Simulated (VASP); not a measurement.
# Al (P6_3/mmc) in VASP: further runs, part 2 of 2

VASP 6.6.1. Earlier steps stand in the parts before.

### Step 4. Relaxation of cell and atoms, LDA, target pressure 5 GPa, at which the enthalpy is minimised

This run uses another cell than the first one, of 15.88 Å³/atom.

The input, INCAR:

```
SYSTEM = Al
  ALGO = Fast
  EDIFF = 1E-7
  EDIFFG = -0.001
  ENCUT = 600
  IBRION = 2
  ISIF = 3
  ISMEAR = -1
  LASPH = .True.
  LCHARG = .False.
  LREAL = .False.
  LWAVE = .False.
  NELM = 60
  NSW = 80
  PREC = Accurate
  PSTRESS = 50.0
  SIGMA = 0.15
```

The input, KPOINTS:

```
k-points
0
Gamma
  18 18 6
  0 0 0
```

The input, POSCAR:

```
Al
1.0
    2.8150160007      0.0000000000      0.0000000000
   -1.4075080003      2.4378753687      0.0000000000
    0.0000000000      0.0000000000      9.2561783879
Al
4
Direct
    0.0000000000      0.0000000000      0.0000000000
    0.3333333333      0.6666666667      0.2500000000
    0.0000000000      0.0000000000      0.5000000000
    0.6666666667      0.3333333333      0.7500000000
```

Potentials or basis: VASP PAW LDA potentials, release 64 (Al).

The run is started by

```console
> cat potpaw_LDA.64/Al/POTCAR > POTCAR
> mpirun -np 1 vasp_std > vasp.out
```

OUTCAR:

```text
SYSTEM = Al
   EDIFF = 1E-7
   EDIFFG = -0.001
   ENCUT = 600
   IBRION = 2
   ISIF = 3
   ISMEAR = -1
   LASPH = .True.
   LREAL = .False.
   NELM = 60
   NSW = 80
   PREC = Accurate
   PSTRESS = 50.0

 ion  position               nearest neighbor table
   1  0.000  0.000  0.000-   2 2.83   4 2.83   4 2.83   2 2.83   4 2.83   2 2.83
   2  0.333  0.667  0.250-   1 2.83   3 2.83   1 2.83   3 2.83   1 2.83   3 2.83
   3  0.000  0.000  0.500-   2 2.83   4 2.83   4 2.83   2 2.83   4 2.83   2 2.83
   4  0.667  0.333  0.750-   1 2.83   3 2.83   1 2.83   3 2.83   1 2.83   3 2.83

  LATTYP: Found a hexagonal cell.
 ALAT       =     2.8150160007
 C/A-ratio  =     3.2881441475

  Lattice vectors:

 A1 = (   2.8150160007,   0.0000000000,   0.0000000000)
 A2 = (  -1.4075080003,   2.4378753687,   0.0000000000)
 A3 = (   0.0000000000,   0.0000000000,   9.2561783879)

Analysis of symmetry for initial positions (statically):
=====================================================================
 Subroutine PRICEL returns:
 Original cell was already a primitive cell.

 Routine SETGRP: Setting up the symmetry group for a
 hexagonal supercell.

 Subroutine GETGRP returns: Found 24 space group operations
 (whereof 12 operations were pure point group operations)
 out of a pool of 24 trial point group operations.

The static configuration has the point symmetry D_3d.
 The point group associated with its full space group is D_6h.

Analysis of symmetry for dynamics (positions and initial velocities):
=====================================================================
 Subroutine PRICEL returns:
 Original cell was already a primitive cell.

 Routine SETGRP: Setting up the symmetry group for a
 hexagonal supercell.

 Subroutine GETGRP returns: Found 24 space group operations
 (whereof 12 operations were pure point group operations)
 out of a pool of 24 trial point group operations.

The dynamic configuration has the point symmetry D_3d.
 The point group associated with its full space group is D_6h.

 Subroutine INISYM returns: Found 24 space group operations
 (whereof 12 operations are pure point group operations),
 and found     1 'primitive' translations

----------------------------------------------------------------------------------------

                                     Primitive cell

  volume of cell :      63.5220

  direct lattice vectors                    reciprocal lattice vectors
     2.815016001  0.000000000  0.000000000     0.355237768  0.205096621  0.000000000
    -1.407508000  2.437875369  0.000000000     0.000000000  0.410193242  0.000000000
     0.000000000  0.000000000  9.256178388     0.000000000  0.000000000  0.108035947

  length of vectors
     2.815016001  2.815016001  9.256178388     0.410193242  0.410193242  0.108035947

  position of ions in fractional coordinates (direct lattice)
     0.000000000  0.000000000  0.000000000
     0.333333333  0.666666667  0.250000000
     0.000000000  0.000000000  0.500000000
     0.666666667  0.333333333  0.750000000

  ion indices of the primitive-cell ions
   primitive index   ion index
                 1           1
                 2           2
                 3           3
[... 54 lines left out ...]
 [... further k-points ...]
   k-points           NKPTS =    148   k-points in BZ     NKDIM =    148   number of bands    NBANDS=     10
   number of dos      NEDOS =    301   number of ions     NIONS =      4
   total plane-waves  NPLWV =  46080
   dimension x,y,z NGX =    24 NGY =   24 NGZ =   80
   dimension x,y,z NGXF=    48 NGYF=   48 NGZF=  160
   ions per type =               4
   NGX,Y,Z   is equivalent  to a cutoff of  14.17, 14.17, 14.37 a.u.
   NGXF,Y,Z  is equivalent  to a cutoff of  28.35, 28.35, 28.74 a.u.
 SYSTEM =  Al
   PREC   = accura    normal or accurate (medium, high low for compatibility)
   ISTART =      0    job   : 0-new  1-cont  2-samecut
   ICHARG =      2    charge: 1-file 2-atom 10-const
   ISPIN  =      1    spin polarized calculation?
   LNONCOLLINEAR =      F non collinear calculations
   LSORBIT =      F    spin-orbit coupling
   LASPH  =      T    aspherical Exc in radial PAW
   ENCUT  =  600.0 eV  44.10 Ry    6.64 a.u.   5.62  5.62 18.49*2*pi/ulx,y,z
   NELM   =     60;   NELMIN=  2; NELMDL= -5     # of ELM steps
   EDIFF  = 0.1E-06   stopping-criterion for ELM
   LREAL  =      F    real-space projection
   EDIFFG = -.1E-02   stopping-criterion for IOM
   NSW    =     80    number of steps for IOM
   IBRION =      2    ionic relax: 0-MD 1-quasi-New 2-CG
   NFREE  =      1    steps in history (QN), initial steepest desc. (CG)
   ISIF   =      3    stress and relaxation
   ISYM   =      2    0-nonsym 1-usesym 2-fastsym
   POTIM  = 0.5000    time-step for ionic-motion
   TEBEG  =    0.0;   TEEND  =   0.0 temperature during run
   PSTRESS=   50.0 pullay stress
   NELECT =      12.0000    total number of electrons
   NUPDOWN=      -1.0000    fix difference up-down
   EMIN   =  10.00;   EMAX   =-10.00  energy-range for DOS
   EFERMI =   0.00;   METHOD = LEGACY
   ISMEAR =    -1;   SIGMA  =   0.15  broadening in eV -4-tet -1-fermi 0-gaus
   EFERMI_NEDOS =   21; number of points for ismear=-14 and -15
   IALGO  =     68    algorithm
   IMIX   =      4    mixing-type and parameters
     AMIX     =   0.40;   BMIX     =  1.00
     AMIX_MAG =   1.60;   BMIX_MAG =  1.00
  volume/ion in A,a.u.               =      15.88       107.17
  Fermi-wavevector in a.u.,A,eV,Ry     =   0.939350  1.775113 12.005475  0.882378
  Thomas-Fermi vector in A             =   2.066653
   LORBIT       =      0    0 simple, 1 ext, 2 COOP (PROOUT), +10 PAW based schemes
   GGA     = CA    functional components
   LHFCALC =     F    Hartree Fock is set to
   AEXX    =    0.0000 exact exchange contribution
   IVDW    =     0    specifies the selected vdW correction
   LEPSILON=     F    determine dielectric tensor
   LRPA    =     F    only Hartree local field effects (RPA)
 conjugate gradient relaxation of ions
 non-spin polarized calculation
 RMM-DIIS sequential band-by-band and
  energy-cutoff  :      600.00
  volume of cell :       63.52
 maximum number of plane-waves:      2155
 NGX is ok and might be reduce to    24
   NGX = 11   NGY = 11   NGZ = 37

--------------------------------------- Ionic step        1  -------------------------------------------

 number of electron      12.0000000 magnetization

 Free energy of the ion-electron system (eV)
  ---------------------------------------------------
  ext. energy  EPLUGINS =         0.00000000
  ---------------------------------------------------
  free energy    TOTEN  =       -16.77094118 eV

  energy without entropy =      -16.65542916  energy(sigma->0) =      -16.71318517

------------------------ aborting loop because EDIFF is reached ----------------------------------------

  FORCE on cell =-STRESS in cart. coord.  units (eV):
  Direction    XX          YY          ZZ          XY          YZ          ZX
  --------------------------------------------------------------------------------------
  -------------------------------------------------------------------------------------
  Total        0.0289768      0.0289768      0.0327301      0.0000000      0.0000000      0.0000000
  in kB        0.7308646      0.7308646      0.8255312      0.0000000      0.0000000      0.0000000
  external PRESSURE =     -49.2375799 kB  Pullay stress =      50.0000000 kB
[... 267 lines left out ...]
--------------------------------------- Ionic step        8  -------------------------------------------

 number of electron      12.0000000 magnetization

 Free energy of the ion-electron system (eV)
  ---------------------------------------------------
  ext. energy  EPLUGINS =         0.00000000
  ---------------------------------------------------
  free energy    TOTEN  =       -16.72186915 eV

  energy without entropy =      -16.61160758  energy(sigma->0) =      -16.66673837

 E-fermi :   8.7542     XC(G=0): -10.6841

 val. band max:        8.7455407147   @ k =   0.3889   0.1667   0.1667
 cond. band min:       8.7592760966   @ k =   0.3889   0.1111   0.0000
 fundamental gap:      0.0137353819
 Fermi energy:         8.7542190696

 k-point     1 :       0.0000    0.0000    0.0000
  band No.  band energies     occupation
      1      -2.9752      2.00000
      2      -1.2013      2.00000
      3      -1.1996      2.00000
      4       3.8171      2.00000
      5       4.1723      2.00000
      6      12.2588      0.00000
      7      12.2728      0.00000
      8      20.1305      0.00000
      9      20.1305      0.00000
     10      20.2342      0.00000
[... 287 lines left out ...]
 k-point    24 :       0.3889    0.1111    0.0000
  band No.  band energies     occupation
      1       2.2277      2.00000
      2       3.8971      2.00000
      3       3.9092      2.00000
      4       4.9169      2.00000
      5       6.6604      2.00000
      6       6.6693      2.00000
      7       8.7593      0.98314
      8       9.3060      0.04929
      9      11.1802      0.00000
     10      11.3787      0.00000

 [... further k-points ...]
[... 5 lines left out ...]
  --------------------------------------------------------------------------------------
  -------------------------------------------------------------------------------------
  Total        1.8803606      1.8803606      1.8816613      0.0000000     -0.0000000     -0.0000000
  in kB       49.9807910     49.9807910     50.0153643      0.0000000     -0.0000000     -0.0000000
  external PRESSURE =      -0.0076846 kB  Pullay stress =      50.0000000 kB
[... 23 lines left out ...]
  energy  without entropy=      -16.6116075782  energy(sigma->0) =      -16.66673837

  enthalpy is  TOTEN    =       -14.8407858813 eV   P V=        1.8810832717

 reached required accuracy - stopping structural energy minimisation
```

Wall time 3.6 min (1 thread of AMD EPYC 9R45 (Zen 5), shared host); peak memory 0.21 GiB.

What came out:

```
Free energy                                                : -16.7219 eV
Relaxed volume                                             : 15.07 Å³/atom
Relaxed cell                                               : a = 2.767 Å, b = 2.767 Å, c = 9.089 Å, α = 90.00°, β = 90.00°, γ = 120.00°
Space group after relaxing (to 0.1 Å)                      : P6_3/mmc (No. 194)
Energy change on relaxing (the run minimises the enthalpy) : +12.3 meV/atom
Ionic steps                                                : 8
Pressure after relaxing                                    : 5.0 GPa
Band gap on the k mesh                                     : zero (bands 6 and 7 overlap by 5.62 eV)
```

The path:
```tsv
step	energy change (eV)	largest force (eV/Å)	pressure (GPa)	volume (Å³)
1	0.0000	0.0000	0.08	63.52
2	0.0918	0.0000	7.08	59.14
3	0.0491	0.0000	5.00	60.28
4	0.0472	0.0000	4.89	60.34
5	0.0472	0.0000	4.90	60.34
6	0.0473	0.0000	4.90	60.33
7	0.0484	0.0000	4.96	60.30
8	0.0491	0.0000	5.00	60.28
```

Final structure:
```cif
data_structure
_symmetry_space_group_name_H-M 'P 1'
_symmetry_Int_Tables_number 1
_cell_length_a 2.7673
_cell_length_b 2.7673
_cell_length_c 9.0890
_cell_angle_alpha 90.000
_cell_angle_beta 90.000
_cell_angle_gamma 120.000
_cell_volume 60.28
loop_
_atom_site_label
_atom_site_type_symbol
_atom_site_fract_x
_atom_site_fract_y
_atom_site_fract_z
_atom_site_occupancy
Al1 Al 0.00000 0.00000 0.00000 1
Al2 Al 0.33333 0.66667 0.25000 1
Al3 Al 0.00000 0.00000 0.50000 1
Al4 Al 0.66667 0.33333 0.75000 1
```

Levels at points of the mesh, in eV from the Fermi level:
```
           k point  band 3  band 4  band 5  band 6  band 7  band 8  band 9  band 10
(0.00, 0.00, 0.00)   -9.95   -4.94   -4.58    3.50    3.52   11.38   11.38    11.48
(0.50, 0.00, 0.00)   -4.13   -4.09   -3.41   -3.36    0.82    1.24    1.42     1.78
(0.00, 0.00, 0.50)   -7.77   -7.77   -0.98   -0.98    8.57    8.57   11.71    11.71
(0.50, 0.00, 0.50)   -5.01   -5.01   -1.94   -1.94   -1.24   -1.24    4.79     4.79
```

Caveat: the cell is relaxed towards a set pressure, so the run minimises the enthalpy, not the energy; the highest band is partly filled, so the run has too few bands.

### Step 5. Overview

| cell | smearing | gap on the mesh (eV) | pressure (GPa) |
| --- | --- | --- | --- |
| relaxed to 22 GPa from a = 2.720, b = 2.720, c = 8.926 Å, angles 90.0, 90.0, 120.0°, 4 atoms | fermi-dirac 0.15 eV | none | 22.0 |
| relaxed from a = 2.827, b = 2.827, c = 9.186 Å, angles 90.0, 90.0, 120.0°, 4 atoms | gaussian 0.1 eV | none | 0.0 |
| relaxed to 5 GPa from a = 2.815, b = 2.815, c = 9.256 Å, angles 90.0, 90.0, 120.0°, 4 atoms | fermi-dirac 0.15 eV | none | 5.0 |

Alike in all rows: task relaxation of cell and atoms; level LDA; potentials or basis VASP PAW LDA potentials, release 64 (Al); no spin polarisation; k mesh 18 × 18 × 6; cutoff (eV) 600.

Caveats: the cell is relaxed towards a set pressure, so the run minimises the enthalpy, not the energy (at least some runs); the highest band is partly filled, so the run has too few bands (at least some runs).

Total energies depend on the potentials used, so only differences within one code and one set of settings carry meaning.

The gap in the log of VASP goes by the Fermi energy; the results here count the filled bands.